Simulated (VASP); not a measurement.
# CdPbS2 (P1) in VASP: single point with PBEsol

Aim: the single point of CdPbS2 with PBEsol.

All numbers are computed with VASP 6.6.1; they aren't measurements. Logs are shortened: lines on timing, memory, paths and dates and some standing lists are left out, and cuts for length are marked.

## 1. The cell of the first run

The typed cell holds 16 atoms: a = 8.286 Å, b = 8.286 Å, c = 8.286 Å, α = 60.25°, β = 60.25°, γ = 60.25°.

## 2. Single point, PBEsol

Contents of INCAR:

```
PREC = Accurate
ENCUT = 520
EDIFF = 1E-7
ISMEAR = -1
SIGMA = 0.1551
LREAL = Auto
LASPH = True
NELM = 60
ALGO = Normal
ISIF = 2
LWAVE = False
LCHARG = False
GGA = PS
NBANDS = 90
```

Contents of KPOINTS:

```
Automatic mesh
0
Gamma
  2 2 2
  0.5 0.5 0.5
```

Contents of POSCAR:

```
CdPbS2
1.0
   -4.1585667330      2.4009496228     -6.7524766051
    4.1585667330      2.4009496228     -6.7524766051
    0.0000000000     -4.8018992455     -6.7524766052
Cd Pb S
4 4 8
Direct
    0.5442029019      0.0461832396      0.4020722396
   -0.0571795088      0.5015668452      0.5110949818
    0.5048977450      0.5795241776     -0.0496427729
   -0.0892203973      0.0676398966     -0.0145954114
    0.0320525470      0.4682946747     -0.0000996537
    0.4593223556      0.0000218026      0.0468333823
    0.0381330106     -0.1219805676      0.6089522271
    0.5425993586      0.5105698136      0.4489361431
    0.7521270525      0.2699109120      0.7276568055
    0.2100492290      0.7755510356      0.8355334792
    0.7594341471      0.7808595578      0.2505618149
    0.2221795432      0.2059919949      0.2866722566
    0.2765542150      0.7495871434      0.2480172212
    0.7277669367      0.3072121849      0.1623088474
    0.2279431643      0.3574524483      0.6620806087
    0.6990917996      0.7947956865      0.6807195297
```

Potentials or basis: VASP PAW PBE potentials, release 64 (Cd, Pb_d, S).

The run is started by

```sh
$ cat potpaw_PBE.64/Cd/POTCAR potpaw_PBE.64/Pb_d/POTCAR potpaw_PBE.64/S/POTCAR > POTCAR
$ mpirun -np 1 vasp_std > vasp.out
```

OUTCAR:

```text
PREC = Accurate
   ENCUT = 520
   EDIFF = 1E-7
   ISMEAR = -1
   LREAL = Auto
   LASPH = True
   NELM = 60
   ISIF = 2
   GGA = PS

 ion  position               nearest neighbor table
   1  0.544  0.046  0.402-  11 2.49  16 2.61  14 2.63  12 2.75   4 3.27   6 3.57
   2  0.943  0.502  0.511-   9 2.49  11 2.67  15 2.69  16 2.77  12 3.07   8 3.56   3 3.71
   3  0.505  0.580  0.950-  16 2.47  10 2.52  14 2.60  13 2.80   9 3.15   2 3.71   6 3.75
   4  0.911  0.068  0.985-  14 2.47   9 2.48  11 2.66  10 2.74   1 3.27   7 3.64   6 3.80
   5  0.032  0.468  1.000-  15 2.81  12 2.84  14 2.85  10 2.97  11 3.32   7 3.33   6 3.74   8 3.91

   6  0.459  0.000  0.047-  13 2.56  12 2.62  11 3.00   9 3.32  16 3.44   1 3.57   5 3.74   3 3.75
                             8 3.76   4 3.80
   7  0.038  0.878  0.609-  10 2.48  16 2.93  13 3.03  12 3.12   9 3.22   5 3.33   4 3.64   8 3.79

   8  0.543  0.511  0.449-  13 2.76  15 2.83   9 2.88  11 2.89  14 2.94   2 3.56   6 3.76   7 3.79
                             5 3.91
   9  0.752  0.270  0.728-   4 2.48   2 2.49   8 2.88   3 3.15   7 3.22   6 3.32
  10  0.210  0.776  0.836-   7 2.48   3 2.52   4 2.74   5 2.97
  11  0.759  0.781  0.251-   1 2.49   4 2.66   2 2.67   8 2.89   6 3.00   5 3.32
  12  0.222  0.206  0.287-   6 2.62   1 2.75   5 2.84   2 3.07   7 3.12
  13  0.277  0.750  0.248-   6 2.56   8 2.76   3 2.80   7 3.03
  14  0.728  0.307  0.162-   4 2.47   3 2.60   1 2.63   5 2.85   8 2.94
  15  0.228  0.357  0.662-   2 2.69   5 2.81   8 2.83
  16  0.699  0.795  0.681-   3 2.47   1 2.61   2 2.77   7 2.93   6 3.44

  LATTYP: Found a trigonal (rhomboedric) cell.
 ALAT       =     8.2857815966
 COS(alpha) =     0.4962090258

  Lattice vectors:

 A1 = (  -4.1585667330,   2.4009496228,  -6.7524766051)
 A2 = (   4.1585667330,   2.4009496228,  -6.7524766051)
 A3 = (   0.0000000000,  -4.8018992455,  -6.7524766052)

Analysis of symmetry for initial positions (statically):
=====================================================================
 Subroutine PRICEL returns:
 Original cell was already a primitive cell.

 Routine SETGRP: Setting up the symmetry group for a
 trigonal (rhombohedral) supercell.

 Subroutine GETGRP returns: Found  1 space group operations
 (whereof  1 operations were pure point group operations)
 out of a pool of 12 trial point group operations.

The static configuration has the point symmetry C_1 .

Analysis of symmetry for dynamics (positions and initial velocities):
=====================================================================
 Subroutine PRICEL returns:
 Original cell was already a primitive cell.

 Routine SETGRP: Setting up the symmetry group for a
 trigonal (rhombohedral) supercell.

 Subroutine GETGRP returns: Found  1 space group operations
 (whereof  1 operations were pure point group operations)
 out of a pool of 12 trial point group operations.

The dynamic configuration has the point symmetry C_1 .

 Subroutine INISYM returns: Found  1 space group operations
 (whereof  1 operations are pure point group operations),
 and found     1 'primitive' translations

----------------------------------------------------------------------------------------

                                     Primitive cell

  volume of cell :     404.5210

  direct lattice vectors                    reciprocal lattice vectors
    -4.158566733  2.400949623 -6.752476605    -0.120233732  0.069416978 -0.049364604
     4.158566733  2.400949623 -6.752476605     0.120233732  0.069416978 -0.049364604
     0.000000000 -4.801899245 -6.752476605     0.000000000 -0.138833956 -0.049364604

  length of vectors
     8.285781597  8.285781597  8.285781597     0.147349012  0.147349012  0.147349012

  position of ions in fractional coordinates (direct lattice)
     0.544202902  0.046183240  0.402072240
     0.942820491  0.501566845  0.511094982
     0.504897745  0.579524178  0.950357227
     0.910779603  0.067639897  0.985404589
     0.032052547  0.468294675  0.999900346
     0.459322356  0.000021803  0.046833382
[... 8 lines left out ...]
     0.227943164  0.357452448  0.662080609
     0.699091800  0.794795687  0.680719530

  ion indices of the primitive-cell ions
   primitive index   ion index
                 1           1
                 2           2
                 3           3
                 4           4
                 5           5
                 6           6
[... 8 lines left out ...]
                15          15
                16          16

----------------------------------------------------------------------------------------

 KPOINTS: Automatic mesh

Automatic generation of k-mesh.
 Grid dimensions read from file:
 generate k-points for:    2    2    2

 Generating k-lattice:

  Cartesian coordinates                     Fractional coordinates (reciprocal lattice)
    -0.060116866  0.034708489 -0.024682302     0.500000000 -0.000000000 -0.000000000
     0.060116866  0.034708489 -0.024682302    -0.000000000  0.500000000 -0.000000000
     0.000000000 -0.069416978 -0.024682302     0.000000000  0.000000000  0.500000000

  Length of vectors
     0.073674506  0.073674506  0.073674506

  Shift w.r.t. Gamma in fractional coordinates (k-lattice)
     0.500000000  0.500000000  0.500000000

 Subroutine IBZKPT returns following result:
 ===========================================

 Found      4 irreducible k-points:

 Following reciprocal coordinates:
            Coordinates               Weight
  0.250000  0.250000  0.250000      2.000000
 -0.250000  0.250000  0.250000      2.000000
  0.250000 -0.250000  0.250000      2.000000
  0.250000  0.250000 -0.250000      2.000000
   k-points           NKPTS =      4   k-points in BZ     NKDIM =      4   number of bands    NBANDS=     90
   number of dos      NEDOS =    301   number of ions     NIONS =     16
   total plane-waves  NPLWV = 262144
   dimension x,y,z NGX =    64 NGY =   64 NGZ =   64
   dimension x,y,z NGXF=   128 NGYF=  128 NGZF=  128
   ions per type =               4   4   8
   NGX,Y,Z   is equivalent  to a cutoff of  12.84, 12.84, 12.84 a.u.
   NGXF,Y,Z  is equivalent  to a cutoff of  25.68, 25.68, 25.68 a.u.
 SYSTEM =  unknown system
   PREC   = accura    normal or accurate (medium, high low for compatibility)
   ISTART =      0    job   : 0-new  1-cont  2-samecut
   ICHARG =      2    charge: 1-file 2-atom 10-const
   ISPIN  =      1    spin polarized calculation?
   LNONCOLLINEAR =      F non collinear calculations
   LSORBIT =      F    spin-orbit coupling
   LASPH  =      T    aspherical Exc in radial PAW
   ENCUT  =  520.0 eV  38.22 Ry    6.18 a.u.  15.41 15.41 15.41*2*pi/ulx,y,z
   NELM   =     60;   NELMIN=  2; NELMDL= -5     # of ELM steps
   EDIFF  = 0.1E-06   stopping-criterion for ELM
   LREAL  =      T    real-space projection
   EDIFFG = 0.1E-05   stopping-criterion for IOM
   NSW    =      0    number of steps for IOM
   IBRION =     -1    ionic relax: 0-MD 1-quasi-New 2-CG
   NFREE  =      0    steps in history (QN), initial steepest desc. (CG)
   ISIF   =      2    stress and relaxation
   ISYM   =      2    0-nonsym 1-usesym 2-fastsym
   POTIM  = 0.5000    time-step for ionic-motion
   TEBEG  =    0.0;   TEEND  =   0.0 temperature during run
   PSTRESS=    0.0 pullay stress
   NELECT =     152.0000    total number of electrons
   NUPDOWN=      -1.0000    fix difference up-down
   EMIN   =  10.00;   EMAX   =-10.00  energy-range for DOS
   EFERMI =   0.00;   METHOD = LEGACY
   ISMEAR =    -1;   SIGMA  =   0.16  broadening in eV -4-tet -1-fermi 0-gaus
   EFERMI_NEDOS =   21; number of points for ismear=-14 and -15
   IALGO  =     38    algorithm
   IMIX   =      4    mixing-type and parameters
     AMIX     =   0.40;   BMIX     =  1.00
     AMIX_MAG =   1.60;   BMIX_MAG =  1.00
  volume/ion in A,a.u.               =      25.28       170.62
  Fermi-wavevector in a.u.,A,eV,Ry     =   1.181342  2.232413 18.987870  1.395569
  Thomas-Fermi vector in A             =   2.317617
   LORBIT       =      0    0 simple, 1 ext, 2 COOP (PROOUT), +10 PAW based schemes
   GGA     = PS    functional components
   LHFCALC =     F    Hartree Fock is set to
   AEXX    =    0.0000 exact exchange contribution
   IVDW    =     0    specifies the selected vdW correction
   LEPSILON=     F    determine dielectric tensor
   LRPA    =     F    only Hartree local field effects (RPA)
 non-spin polarized calculation
  energy-cutoff  :      520.00
  volume of cell :      404.52
 maximum number of plane-waves:     10888
 NGX is ok and might be reduce to    64
   NGX = 31   NGY = 31   NGZ = 31

 number of electron     151.9999994 magnetization

 Free energy of the ion-electron system (eV)
  ---------------------------------------------------
  ext. energy  EPLUGINS =         0.00000000
  ---------------------------------------------------
  free energy    TOTEN  =       -61.08220707 eV

  energy without entropy =      -61.04536509  energy(sigma->0) =      -61.06378608

 E-fermi :   4.1940     XC(G=0):  -9.7045

 val. band max:        3.5956279963   @ k =   0.2500   0.2500  -0.2500
 cond. band min:       4.8391116313   @ k =   0.2500   0.2500   0.2500
 fundamental gap:      1.2434836350
 Fermi energy:         4.1940370804

 k-point     1 :       0.2500    0.2500    0.2500
  band No.  band energies     occupation
      1     -13.1045      2.00000
      2     -13.0889      2.00000
      3     -13.0244      2.00000
      4     -13.0140      2.00000
      5     -12.9739      2.00000
      6     -12.9395      2.00000
[... 80 lines left out ...]
     87       7.3303      0.00000
     88       7.5525      0.00000

 k-point     2 :      -0.2500    0.2500    0.2500
  band No.  band energies     occupation
      1     -13.1030      2.00000
      2     -13.0875      2.00000
      3     -13.0207      2.00000
      4     -13.0088      2.00000
      5     -12.9690      2.00000
      6     -12.9396      2.00000
[... 80 lines left out ...]
     87       7.3542      0.00000
     88       7.7539      0.00000

 k-point     3 :       0.2500   -0.2500    0.2500
  band No.  band energies     occupation
      1     -13.0956      2.00000
      2     -13.0869      2.00000
      3     -13.0238      2.00000
      4     -13.0107      2.00000
      5     -12.9735      2.00000
      6     -12.9414      2.00000
[... 80 lines left out ...]
     87       7.3574      0.00000
     88       7.6749      0.00000

 k-point     4 :       0.2500    0.2500   -0.2500
  band No.  band energies     occupation
      1     -13.0944      2.00000
      2     -13.0868      2.00000
      3     -13.0211      2.00000
      4     -13.0102      2.00000
      5     -12.9695      2.00000
      6     -12.9430      2.00000
[... 80 lines left out ...]
     87       7.4715      0.00000
     88       7.7556      0.00000
 [bands above 88 left out]

------------------------ aborting loop because EDIFF is reached ----------------------------------------

  FORCE on cell =-STRESS in cart. coord.  units (eV):
  Direction    XX          YY          ZZ          XY          YZ          ZX
  --------------------------------------------------------------------------------------
  -------------------------------------------------------------------------------------
  Total       -3.0736461      5.3466606      2.8131060     -0.0041689     -1.6646597      1.4024078
  in kB      -12.1737220     21.1764002     11.1418065     -0.0165117     -6.5931808      5.5544857
  external PRESSURE =       6.7148283 kB  Pullay stress =       0.0000000 kB

 VOLUME and BASIS-vectors are now :
 -----------------------------------------------------------------------------
  energy-cutoff  :      520.00
  volume of cell :      404.52
      direct lattice vectors                 reciprocal lattice vectors
    -4.158566733  2.400949623 -6.752476605    -0.120233732  0.069416978 -0.049364604
     4.158566733  2.400949623 -6.752476605     0.120233732  0.069416978 -0.049364604
     0.000000000 -4.801899245 -6.752476605     0.000000000 -0.138833956 -0.049364604

 POSITION                                       TOTAL-FORCE (eV/Angst)
 -----------------------------------------------------------------------------------
     -2.07105     -0.51322     -6.70155         0.688942     -0.713992     -0.472260
     -1.83498      1.01367    -13.20435        -0.138955      0.206135     -0.791877
      0.31034     -1.95988    -13.73980        -0.122181     -0.423166     -0.037720
     -3.50625     -2.38268    -13.26068        -1.159310      0.230265      0.238852
      1.81414     -3.60011    -10.13039        -0.199779      0.005697     -0.202319
     -1.91003      0.87797     -3.41795        -0.422384      1.189255      0.224778
[... 8 lines left out ...]
      0.53857     -1.77374     -8.42355        -0.001286     -0.573469      0.012916
      0.39799      0.31800    -14.68398        -0.051397      0.249676     -0.328944
 -----------------------------------------------------------------------------------
    total drift:                               -0.003110     -0.001848     -0.003198

  FREE ENERGIE OF THE ION-ELECTRON SYSTEM (eV)
  ---------------------------------------------------
  free  energy   TOTEN  =       -61.0822070671 eV

  energy  without entropy=      -61.0453650853  energy(sigma->0) =      -61.06378608
```

Run time: 4.9 min. Hardware: 1 thread of AMD EPYC 7R43 (Zen 3), shared host; peak memory 0.56 GiB.

Results:

```
Free energy            : -61.0822 eV
Pressure               : 0.7 GPa
Largest force          : 2.544 eV/Å
Band gap on the k mesh : 1.24 eV (least direct gap 1.36 eV)
```

Forces in eV/Å, atoms in the order of the input:
```
Cd   0.689 -0.714 -0.472
Cd  -0.139  0.206 -0.792
Cd  -0.122 -0.423 -0.038
Cd  -1.159  0.230  0.239
Pb  -0.200  0.006 -0.202
Pb  -0.422  1.189  0.225
Pb   1.382  1.641  1.367
Pb  -0.025 -0.493  0.612
S    0.000 -0.162  0.269
S   -0.605 -0.472 -1.055
S   -0.331  0.572  0.508
S    0.399 -0.319 -0.733
S    0.111 -0.324  0.545
S    0.475 -0.612 -0.158
S   -0.001 -0.573  0.013
S   -0.051  0.250 -0.329
```

Caveat: the atoms stand as in a frame of molecular dynamics; the PAW data sets were made with another functional, which shifts forces and pressure a little; spin-orbit coupling is left out, which moves the levels of the heavy elements; a shifted mesh leaves out Γ, where band edges can lie.
